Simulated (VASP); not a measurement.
# Au (Fm-3m) in VASP: single point with PBE

Aim: the single point of Au with PBE.

Program: VASP 6.6.1. These are calculated values, not measurements. Logs are shortened: lines on timing, memory, paths and dates and some standing lists are left out, and cuts for length are marked.

### Step 1. The cell of the first run

The structure is cubic, space group Fm-3m (No. 225). The conventional cell has a = 4.078 Å, b = 4.078 Å, c = 4.078 Å, α = 90.00°, β = 90.00°, γ = 90.00°. Au (site symmetry m-3m) has 12 Au at 2.88 Å within 3.8 Å.

### Step 2. Single point, PBE

Input file INCAR:

```
SYSTEM = Au
PREC = Accurate ; ENCUT = 520
EDIFF = 1E-6 ; ISMEAR = -1
SIGMA = 0.08 ; LREAL = Auto
LASPH = .TRUE. ; NELM = 80
ALGO = Normal ; ISIF = 2
LWAVE = .FALSE. ; LCHARG = .FALSE.
GGA = PE ; NBANDS = 102
```

Input file KPOINTS:

```
Automatic mesh
0
G
  6 6 6
  0 0 0
```

Input file POSCAR:

```
Au
1.0
   -4.0782500000      4.0782500000      4.0782500000
    4.0782500000     -4.0782500000      4.0782500000
    4.0782500000      4.0782500000     -4.0782500000
Au
16
Direct
    0.0000000000      0.2500000000      0.7500000000
    0.0000000000      0.5000000000      0.5000000000
    0.0000000000      0.7500000000      0.2500000000
    0.2500000000      0.0000000000      0.7500000000
    0.0000000000      0.0000000000      0.0000000000
    0.2500000000      0.2500000000      0.5000000000
    0.2500000000      0.5000000000      0.2500000000
    0.5000000000      0.7500000000      0.7500000000
    0.2500000000      0.7500000000      0.0000000000
    0.5000000000      0.0000000000      0.5000000000
    0.5000000000      0.2500000000      0.2500000000
    0.7500000000      0.5000000000      0.7500000000
    0.5000000000      0.5000000000      0.0000000000
    0.7500000000      0.7500000000      0.5000000000
    0.7500000000      0.0000000000      0.2500000000
    0.7500000000      0.2500000000      0.0000000000
```

Potentials or basis: VASP PAW PBE potentials, release 64 (Au).

The run is started by

```sh
> cat potpaw_PBE.64/Au/POTCAR > POTCAR
> mpirun -np 1 vasp_std > vasp.out
```

OUTCAR:

```text
SYSTEM = Au
   PREC = Accurate
   ENCUT = 520
   EDIFF = 1E-6
   ISMEAR = -1
   LREAL = Auto
   LASPH = .TRUE.
   NELM = 80
   ISIF = 2
   GGA = PE

 ion  position               nearest neighbor table
   1  0.000  0.250  0.750-   2 2.88   4 2.88   5 2.88   6 2.88   7 2.88   9 2.88  12 2.88  13 2.88
                            16 2.88  15 2.88  14 2.88  10 2.88
   2  0.000  0.500  0.500-   1 2.88   3 2.88   4 2.88   6 2.88   7 2.88   8 2.88   9 2.88  12 2.88
                            14 2.88  16 2.88  15 2.88  11 2.88
   3  0.000  0.750  0.250-   2 2.88   4 2.88   5 2.88   6 2.88   7 2.88   9 2.88  10 2.88  14 2.88
                            15 2.88  12 2.88  16 2.88  13 2.88
   4  0.250  0.000  0.750-   1 2.88   5 2.88   6 2.88   8 2.88   9 2.88  10 2.88  11 2.88  13 2.88
                            16 2.88   3 2.88   2 2.88  14 2.88
   5  0.000  0.000  0.000-   1 2.88   3 2.88   4 2.88   6 2.88   7 2.88   9 2.88  11 2.88  15 2.88
                            16 2.88  14 2.88  12 2.88   8 2.88
   6  0.250  0.250  0.500-   1 2.88   2 2.88   4 2.88   7 2.88   8 2.88  10 2.88  11 2.88  12 2.88
                            13 2.88   5 2.88   3 2.88  15 2.88
   7  0.250  0.500  0.250-   2 2.88   3 2.88   6 2.88   8 2.88   9 2.88  10 2.88  11 2.88  13 2.88
                            14 2.88   1 2.88   5 2.88  16 2.88
   8  0.500  0.750  0.750-   4 2.88   5 2.88   9 2.88  10 2.88  12 2.88  13 2.88  14 2.88  15 2.88
                            16 2.88   7 2.88   6 2.88   2 2.88
   9  0.250  0.750  0.000-   3 2.88   4 2.88   5 2.88   7 2.88   8 2.88  10 2.88  11 2.88  13 2.88
                            15 2.88   2 2.88   1 2.88  12 2.88
  10  0.500  0.000  0.500-   1 2.88   4 2.88   6 2.88   8 2.88  11 2.88  12 2.88  14 2.88  15 2.88
                            16 2.88   9 2.88   7 2.88   3 2.88
  11  0.500  0.250  0.250-   2 2.88   6 2.88   7 2.88  10 2.88  12 2.88  13 2.88  14 2.88  15 2.88
                            16 2.88   4 2.88   9 2.88   5 2.88
  12  0.750  0.500  0.750-   1 2.88   2 2.88   3 2.88   5 2.88   8 2.88   9 2.88  13 2.88  14 2.88
                            16 2.88  11 2.88  10 2.88   6 2.88
  13  0.500  0.500  0.000-   3 2.88   7 2.88   8 2.88   9 2.88  11 2.88  12 2.88  14 2.88  15 2.88
                            16 2.88   6 2.88   4 2.88   1 2.88
  14  0.750  0.750  0.500-   1 2.88   2 2.88   3 2.88   4 2.88   5 2.88   8 2.88  10 2.88  12 2.88
                            15 2.88  13 2.88  11 2.88   7 2.88
  15  0.750  0.000  0.250-   1 2.88   2 2.88   3 2.88   5 2.88   6 2.88  10 2.88  11 2.88  14 2.88
                            16 2.88   8 2.88  13 2.88   9 2.88
  16  0.750  0.250  0.000-   1 2.88   2 2.88   3 2.88   5 2.88   7 2.88  11 2.88  12 2.88  13 2.88
                            15 2.88  10 2.88   8 2.88   4 2.88

  LATTYP: Found a body centered cubic cell.
 ALAT       =     8.1565000000

  Lattice vectors:

 A1 = (  -4.0782500000,   4.0782500000,   4.0782500000)
 A2 = (   4.0782500000,  -4.0782500000,   4.0782500000)
 A3 = (   4.0782500000,   4.0782500000,  -4.0782500000)

Analysis of symmetry for initial positions (statically):
=====================================================================
[... 150 lines left out ...]
   IALGO  =     38    algorithm
   IMIX   =      4    mixing-type and parameters
     AMIX     =   0.40;   BMIX     =  1.00
     AMIX_MAG =   1.60;   BMIX_MAG =  1.00
  volume/ion in A,a.u.               =      16.96       114.43
  Fermi-wavevector in a.u.,A,eV,Ry     =   1.417159  2.678042 27.325115  2.008339
  Thomas-Fermi vector in A             =   2.538418
   LORBIT       =      0    0 simple, 1 ext, 2 COOP (PROOUT), +10 PAW based schemes
   GGA     = PE    functional components
   LHFCALC =     F    Hartree Fock is set to
   AEXX    =    0.0000 exact exchange contribution
   IVDW    =     0    specifies the selected vdW correction
   LEPSILON=     F    determine dielectric tensor
   LRPA    =     F    only Hartree local field effects (RPA)
 non-spin polarized calculation
  energy-cutoff  :      520.00
  volume of cell :      271.32
 maximum number of plane-waves:      7376
 NGX is ok and might be reduce to    54
   NGX = 27   NGY = 27   NGZ = 27

 number of electron     175.9999968 magnetization

 Free energy of the ion-electron system (eV)
  ---------------------------------------------------
  ext. energy  EPLUGINS =         0.00000000
  ---------------------------------------------------
  free energy    TOTEN  =       -51.14445834 eV

  energy without entropy =      -51.04525681  energy(sigma->0) =      -51.09485757

 E-fermi :   9.5366     XC(G=0): -12.7475

 val. band max:        9.4625700896   @ k =   0.3333   0.0000   0.0000
 cond. band min:       9.5491199675   @ k =   0.1667   0.1667   0.0000
 fundamental gap:      0.0865498779
 Fermi energy:         9.5365878827

 k-point     1 :       0.0000    0.0000    0.0000
  band No.  band energies     occupation
      1      -0.3519      2.00000
      2       2.4432      2.00000
      3       2.4432      2.00000
      4       2.4432      2.00000
      5       2.7602      2.00000
      6       2.7602      2.00000
[... 1637 lines left out ...]
     99      14.3076      0.00000
    100      14.3076      0.00000
 [bands above 100 left out]

------------------------ aborting loop because EDIFF is reached ----------------------------------------

  FORCE on cell =-STRESS in cart. coord.  units (eV):
  Direction    XX          YY          ZZ          XY          YZ          ZX
  --------------------------------------------------------------------------------------
  -------------------------------------------------------------------------------------
  Total       15.6700238     15.6700238     15.6700238     -0.0000000     -0.0000000      0.0000000
  in kB       92.5334409     92.5334409     92.5334409     -0.0000000     -0.0000000      0.0000000
  external PRESSURE =      92.5334409 kB  Pullay stress =       0.0000000 kB

 VOLUME and BASIS-vectors are now :
 -----------------------------------------------------------------------------
  energy-cutoff  :      520.00
  volume of cell :      271.32
      direct lattice vectors                 reciprocal lattice vectors
    -4.078250000  4.078250000  4.078250000     0.000000000  0.122601606  0.122601606
     4.078250000 -4.078250000  4.078250000     0.122601606  0.000000000  0.122601606
     4.078250000  4.078250000 -4.078250000     0.122601606  0.122601606  0.000000000

 POSITION                                       TOTAL-FORCE (eV/Angst)
 -----------------------------------------------------------------------------------
      4.07825      2.03912     -2.03912         0.000000      0.000000     -0.000000
      4.07825      0.00000      0.00000        -0.000000     -0.000000      0.000000
      4.07825     -2.03912      2.03912        -0.000000     -0.000000     -0.000000
      2.03912      4.07825     -2.03912        -0.000000      0.000000     -0.000000
      0.00000      0.00000      0.00000         0.000000      0.000000     -0.000000
      2.03912      2.03912      0.00000         0.000000      0.000000      0.000000
[... 8 lines left out ...]
     -2.03912      4.07825      2.03912        -0.000000     -0.000000      0.000000
     -2.03912      2.03912      4.07825        -0.000000      0.000000      0.000000
 -----------------------------------------------------------------------------------
    total drift:                                0.000000      0.000000      0.000000

  FREE ENERGIE OF THE ION-ELECTRON SYSTEM (eV)
  ---------------------------------------------------
  free  energy   TOTEN  =       -51.1444583417 eV

  energy  without entropy=      -51.0452568063  energy(sigma->0) =      -51.09485757
```

stdout:

```text
POSCAR found type information on POSCAR Au
 POSCAR found :  1 types and      16 ions
 scaLAPACK will be used
 LDA part: xc-table for (Slater+PW92), standard interpolation
 POSCAR, INCAR and KPOINTS ok, starting setup
 FFT: planning ... GRIDC
 FFT: planning ... GRID_SOFT
 FFT: planning ... GRID
 WAVECAR not read
 entering main loop
```

Run time: 7.2 min. Hardware: 1 thread of Intel Xeon 6975P-C (Granite Rapids), shared host; peak memory 0.54 GiB.

Results:

```
Free energy            : -51.1445 eV
Pressure               : 9.3 GPa
Band gap on the k mesh : zero (bands 88 and 89 overlap by 1.64 eV)
```

Caveat: the cell stands under pressure; spin-orbit coupling is left out, which moves the levels of the heavy elements.
